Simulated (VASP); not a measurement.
# TiHg (P4/mmm) in VASP: a series of runs

Runs on TiHg. Level: PBEsol. Tasks: single point, relaxation of cell and atoms.

Everything below comes from runs of VASP 6.6.1. Logs are shortened: lines on timing, memory, paths and dates and some standing lists are left out, and cuts for length are marked.

## (1) The cell of the first run

The structure is tetragonal, space group P4/mmm (No. 123). The conventional cell has a = 2.976 Å, b = 2.976 Å, c = 4.040 Å, α = 90.00°, β = 90.00°, γ = 90.00°. Within 3.8 Å of Ti (site symmetry 4/mmm) lie 8 Hg at 2.92 Å and 4 Ti at 2.98 Å. Within 3.8 Å of Hg (site symmetry 4/mmm) lie 8 Ti at 2.92 Å and 4 Hg at 2.98 Å.

## (2) Single point, PBEsol

Contents of INCAR:

```
SYSTEM = TiHg
PREC = Accurate ; ENCUT = 520
EDIFF = 1E-6 ; ISMEAR = -1
SIGMA = 0.15 ; LREAL = .False.
LASPH = .True. ; NELM = 100
ALGO = Normal ; ISIF = 2
LWAVE = .False. ; LCHARG = .False.
GGA = PS ; NBANDS = 19
```

Contents of KPOINTS:

```
regular mesh
0
Gamma
  14 14 10
  0 0 0
```

Contents of POSCAR:

```
TiHg
1.0
    2.9762723733      0.0000000000      0.0000000000
    0.0000000000      2.9762723733      0.0000000000
    0.0000000000      0.0000000000      4.0404409036
Ti Hg
1 1
Direct
    0.5000000000      0.5000000000      0.5000000000
    0.0000000000      0.0000000000      0.0000000000
```

Potentials or basis: VASP PAW PBE potentials, release 64 (Ti_sv, Hg).

Started as:

```
$ cat potpaw_PBE.64/Ti_sv/POTCAR potpaw_PBE.64/Hg/POTCAR > POTCAR
$ mpirun -np 1 vasp_std > vasp.out
```

OUTCAR:

```text
SYSTEM = TiHg
   PREC = Accurate
   ENCUT = 520
   EDIFF = 1E-6
   ISMEAR = -1
   LREAL = .False.
   LASPH = .True.
   NELM = 100
   ISIF = 2
   GGA = PS

 ion  position               nearest neighbor table
   1  0.500  0.500  0.500-   2 2.92   2 2.92   2 2.92   2 2.92   2 2.92   2 2.92   2 2.92   2 2.92

   2  0.000  0.000  0.000-   1 2.92   1 2.92   1 2.92   1 2.92   1 2.92   1 2.92   1 2.92   1 2.92

  LATTYP: Found a simple tetragonal cell.
 ALAT       =     2.9762723733
 C/A-ratio  =     1.3575507873

  Lattice vectors:

 A1 = (   2.9762723733,   0.0000000000,   0.0000000000)
 A2 = (   0.0000000000,   2.9762723733,   0.0000000000)
 A3 = (   0.0000000000,   0.0000000000,   4.0404409036)

Analysis of symmetry for initial positions (statically):
=====================================================================
 Subroutine PRICEL returns:
 Original cell was already a primitive cell.

 Routine SETGRP: Setting up the symmetry group for a
 simple tetragonal supercell.

 Subroutine GETGRP returns: Found 16 space group operations
 (whereof 16 operations were pure point group operations)
 out of a pool of 16 trial point group operations.

The static configuration has the point symmetry D_4h.

Analysis of symmetry for dynamics (positions and initial velocities):
=====================================================================
 Subroutine PRICEL returns:
 Original cell was already a primitive cell.

 Routine SETGRP: Setting up the symmetry group for a
 simple tetragonal supercell.

 Subroutine GETGRP returns: Found 16 space group operations
 (whereof 16 operations were pure point group operations)
 out of a pool of 16 trial point group operations.

The dynamic configuration has the point symmetry D_4h.

 Subroutine INISYM returns: Found 16 space group operations
 (whereof 16 operations are pure point group operations),
 and found     1 'primitive' translations

----------------------------------------------------------------------------------------

                                     Primitive cell

  volume of cell :      35.7910

  direct lattice vectors                    reciprocal lattice vectors
     2.976272373  0.000000000  0.000000000     0.335990754  0.000000000  0.000000000
[... 80 lines left out ...]
   ISPIN  =      1    spin polarized calculation?
   LNONCOLLINEAR =      F non collinear calculations
   LSORBIT =      F    spin-orbit coupling
   LASPH  =      T    aspherical Exc in radial PAW
   ENCUT  =  520.0 eV  38.22 Ry    6.18 a.u.   5.53  5.53  7.51*2*pi/ulx,y,z
   NELM   =    100;   NELMIN=  2; NELMDL= -5     # of ELM steps
   EDIFF  = 0.1E-05   stopping-criterion for ELM
   LREAL  =      F    real-space projection
   EDIFFG = 0.1E-04   stopping-criterion for IOM
   NSW    =      0    number of steps for IOM
   IBRION =     -1    ionic relax: 0-MD 1-quasi-New 2-CG
   NFREE  =      0    steps in history (QN), initial steepest desc. (CG)
   ISIF   =      2    stress and relaxation
   ISYM   =      2    0-nonsym 1-usesym 2-fastsym
   POTIM  = 0.5000    time-step for ionic-motion
   TEBEG  =    0.0;   TEEND  =   0.0 temperature during run
   PSTRESS=    0.0 pullay stress
   NELECT =      24.0000    total number of electrons
   NUPDOWN=      -1.0000    fix difference up-down
   EMIN   =  10.00;   EMAX   =-10.00  energy-range for DOS
   EFERMI =   0.00;   METHOD = LEGACY
   ISMEAR =    -1;   SIGMA  =   0.15  broadening in eV -4-tet -1-fermi 0-gaus
   EFERMI_NEDOS =   21; number of points for ismear=-14 and -15
   IALGO  =     38    algorithm
   IMIX   =      4    mixing-type and parameters
     AMIX     =   0.40;   BMIX     =  1.00
     AMIX_MAG =   1.60;   BMIX_MAG =  1.00
  volume/ion in A,a.u.               =      17.90       120.76
  Fermi-wavevector in a.u.,A,eV,Ry     =   1.432915  2.707817 27.936114  2.053246
  Thomas-Fermi vector in A             =   2.552491
   LORBIT       =      0    0 simple, 1 ext, 2 COOP (PROOUT), +10 PAW based schemes
   GGA     = PS    functional components
   LHFCALC =     F    Hartree Fock is set to
   AEXX    =    0.0000 exact exchange contribution
   IVDW    =     0    specifies the selected vdW correction
   LEPSILON=     F    determine dielectric tensor
   LRPA    =     F    only Hartree local field effects (RPA)
 non-spin polarized calculation
  energy-cutoff  :      520.00
  volume of cell :       35.79
 maximum number of plane-waves:       983
 NGX is ok and might be reduce to    24
   NGX = 11   NGY = 11   NGZ = 15

 number of electron      23.9999992 magnetization

 Free energy of the ion-electron system (eV)
  ---------------------------------------------------
  ext. energy  EPLUGINS =         0.00000000
  ---------------------------------------------------
  free energy    TOTEN  =        -9.25170342 eV

  energy without entropy =       -9.07837874  energy(sigma->0) =       -9.16504108

 E-fermi :   6.5283     XC(G=0): -12.0619

 val. band max:        6.5282632255   @ k =   0.2143   0.0000   0.0000
 cond. band min:       6.5283265420   @ k =   0.4286   0.4286   0.1000
 fundamental gap:      0.0000633166
 Fermi energy:         6.5282891933

 k-point     1 :       0.0000    0.0000    0.0000
  band No.  band energies     occupation
      1     -50.2829      2.00000
      2     -26.7748      2.00000
      3     -26.4254      2.00000
      4     -26.4254      2.00000
      5      -3.0832      2.00000
      6      -2.1930      2.00000
[... 505 lines left out ...]
      6      -1.3257      2.00000
[... 11 lines left out ...]
     18      13.7971      0.00000
     19      15.6666      0.00000

 [... further k-points ...]

------------------------ aborting loop because EDIFF is reached ----------------------------------------

  FORCE on cell =-STRESS in cart. coord.  units (eV):
  Direction    XX          YY          ZZ          XY          YZ          ZX
  --------------------------------------------------------------------------------------
  -------------------------------------------------------------------------------------
  Total        0.1318121      0.1318121      0.0942999      0.0000000      0.0000000      0.0000000
  in kB        5.9005410      5.9005410      4.2213161      0.0000000      0.0000000      0.0000000
  external PRESSURE =       5.3407994 kB  Pullay stress =       0.0000000 kB

 VOLUME and BASIS-vectors are now :
 -----------------------------------------------------------------------------
  energy-cutoff  :      520.00
  volume of cell :       35.79
      direct lattice vectors                 reciprocal lattice vectors
     2.976272373  0.000000000  0.000000000     0.335990754  0.000000000  0.000000000
     0.000000000  2.976272373  0.000000000     0.000000000  0.335990754  0.000000000
     0.000000000  0.000000000  4.040440904     0.000000000  0.000000000  0.247497742

 POSITION                                       TOTAL-FORCE (eV/Angst)
 -----------------------------------------------------------------------------------
      1.48814      1.48814      2.02022         0.000000      0.000000      0.000000
      0.00000      0.00000      0.00000         0.000000      0.000000      0.000000
 -----------------------------------------------------------------------------------
    total drift:                                0.000000      0.000000     -0.000000

  FREE ENERGIE OF THE ION-ELECTRON SYSTEM (eV)
  ---------------------------------------------------
  free  energy   TOTEN  =        -9.2517034250 eV

  energy  without entropy=       -9.0783787443  energy(sigma->0) =       -9.16504108
```

stdout:

```text
POSCAR found type information on POSCAR TiHg
 POSCAR found :  2 types and       2 ions
 scaLAPACK will be used
 -----------------------------------------------------------------------------
|                                                                             |
|                                                                             |
|     You enforced a specific xc type in the INCAR file but a different       |
|     I HOPE YOU KNOW WHAT YOU ARE DOING!                                     |
|                                                                             |
 -----------------------------------------------------------------------------

 LDA part: xc-table for (Slater+PW92), standard interpolation
 POSCAR, INCAR and KPOINTS ok, starting setup
 FFT: planning ... GRIDC
 FFT: planning ... GRID_SOFT
 FFT: planning ... GRID
 WAVECAR not read
 entering main loop
```

Run time: 86 s. Hardware: 1 thread of Intel Xeon Platinum 8259CL at 2.50GHz (Skylake/Cascade Lake), shared host; peak memory 0.27 GiB.

Results:

```yaml
Free_energy: -9.2517 eV
Pressure: 0.5 GPa
Band_gap_on_the_k_mesh: zero (bands 12 and 13 overlap by 1.15 eV)
```

Stress tensor (GPa, compression positive):
```
0.59 0.00 0.00
0.00 0.59 0.00
0.00 0.00 0.42
```

Caveat: the PAW data sets were made with another functional, which shifts forces and pressure a little; spin-orbit coupling is left out, which moves the levels of the heavy elements.

## (3) Relaxation of cell and atoms, PBEsol

This run uses another cell than the first one, of 17.83 Å³/atom.

Contents of INCAR:

```
PREC = Accurate
ENCUT = 600
EDIFF = 1E-6
ISMEAR = -1
SIGMA = 0.15
LREAL = F
LASPH = T
NELM = 100
ALGO = Normal
ISIF = 3
LWAVE = F
LCHARG = F
GGA = PS
IBRION = 2
NSW = 80
EDIFFG = -0.001
```

Contents of KPOINTS:

```
Automatic mesh
0
Gamma
  14 14 10
```

Contents of POSCAR:

```
TiHg
1.0
    2.9618992302      0.0000000000      0.0000000000
    0.0000000000      2.9618992302      0.0000000000
    0.0000000000      0.0000000000      4.0641046909
Ti Hg
1 1
Direct
    0.5000000000      0.5000000000      0.5000000000
    0.0000000000      0.0000000000      0.0000000000
```

Potentials or basis: VASP PAW PBE potentials, release 64 (Ti_sv, Hg).

Started as:

```
$ cat potpaw_PBE.64/Ti_sv/POTCAR potpaw_PBE.64/Hg/POTCAR > POTCAR
$ mpirun -np 1 vasp_std > vasp.out
```

It took 11 min on 1 thread of Intel Xeon Platinum 8259CL at 2.50GHz (Skylake/Cascade Lake), shared host; peak memory 0.3 GiB.

Results (log left out):

| Item | Value |
| --- | --- |
| Free energy | -9.2519 eV |
| Relaxed volume | 17.98 Å³/atom |
| Relaxed cell | a = 2.984 Å, b = 2.984 Å, c = 4.038 Å, α = 90.00°, β = 90.00°, γ = 90.00° |
| Space group after relaxing (to 0.1 Å) | P4/mmm (No. 123) |
| Energy gained by relaxing | 0.9 meV/atom |
| Ionic steps | 24 |
| Pressure after relaxing | 0.0 GPa |
| Band gap on the k mesh | zero (bands 12 and 13 overlap by 1.14 eV) |

Step by step:
```
step  energy change (eV)  largest force (eV/Å)  pressure (GPa)  volume (Å³)
   1              0.0000                0.0000            1.04        35.65
   2             -0.0004                0.0000           -1.01        36.25
   3             -0.0012                0.0000           -0.10        35.98
   4             -0.0014                0.0000           -0.06        35.97
   5             -0.0017                0.0000            0.01        35.96
   6             -0.0017                0.0000            0.03        35.95
   7             -0.0017                0.0000            0.04        35.95
   8             -0.0017                0.0000            0.03        35.95
   9             -0.0017                0.0000           -0.01        35.98
  10             -0.0017                0.0000           -0.02        35.97
  11             -0.0017                0.0000           -0.02        35.96
  12             -0.0017                0.0000           -0.02        35.96
  13             -0.0017                0.0000            0.00        35.96
  14             -0.0017                0.0000            0.01        35.96
  15             -0.0017                0.0000            0.02        35.96
  16             -0.0017                0.0000            0.02        35.96
  17             -0.0017                0.0000           -0.02        35.98
  18             -0.0017                0.0000           -0.04        35.97
  19             -0.0017                0.0000           -0.03        35.97
  20             -0.0017                0.0000           -0.02        35.96
  21             -0.0017                0.0000           -0.03        35.96
  22             -0.0017                0.0000           -0.02        35.96
  23             -0.0017                0.0000           -0.01        35.96
  24             -0.0017                0.0000            0.00        35.96
```

Final structure:
```yaml
crystal:
  lattice:
    - [2.98429, 0.00000, 0.00000]
    - [0.00000, 2.98429, 0.00000]
    - [0.00000, 0.00000, 4.03793]
  atoms:
    - { symbol: Ti, position: [0.50000, 0.50000, 0.50000] }
    - { symbol: Hg, position: [0.00000, 0.00000, 0.00000] }
```

Levels at points of the mesh, in eV from the Fermi level:
| k point | band 8 | band 9 | band 10 | band 11 | band 12 | band 13 | band 14 | band 15 | band 16 |
| --- | --- | --- | --- | --- | --- | --- | --- | --- | --- |
| (0.00, 0.00, 0.00) | -7.05 | -7.05 | -6.54 | -0.50 | -0.33 | 1.13 | 2.01 | 2.01 | 2.55 |
| (0.50, 0.00, 0.00) | -7.24 | -6.85 | -3.87 | -3.48 | -1.12 | -0.45 | 1.19 | 1.80 | 3.68 |
| (0.50, 0.50, 0.00) | -7.53 | -5.80 | -2.14 | 0.26 | 0.26 | 1.21 | 1.21 | 1.44 | 3.28 |
| (0.00, 0.00, 0.50) | -7.00 | -6.53 | -6.52 | -4.79 | -0.78 | 0.72 | 1.25 | 1.25 | 2.48 |
| (0.50, 0.00, 0.50) | -7.00 | -6.94 | -3.62 | -1.82 | -0.82 | -0.29 | 1.66 | 2.00 | 2.03 |
| (0.50, 0.50, 0.50) | -6.75 | -5.80 | -2.16 | -1.75 | -1.75 | 1.35 | 1.64 | 3.28 | 5.82 |

Caveat: the PAW data sets were made with another functional, which shifts forces and pressure a little; spin-orbit coupling is left out, which moves the levels of the heavy elements. Zero-point motion and thermal expansion aren't in these numbers.
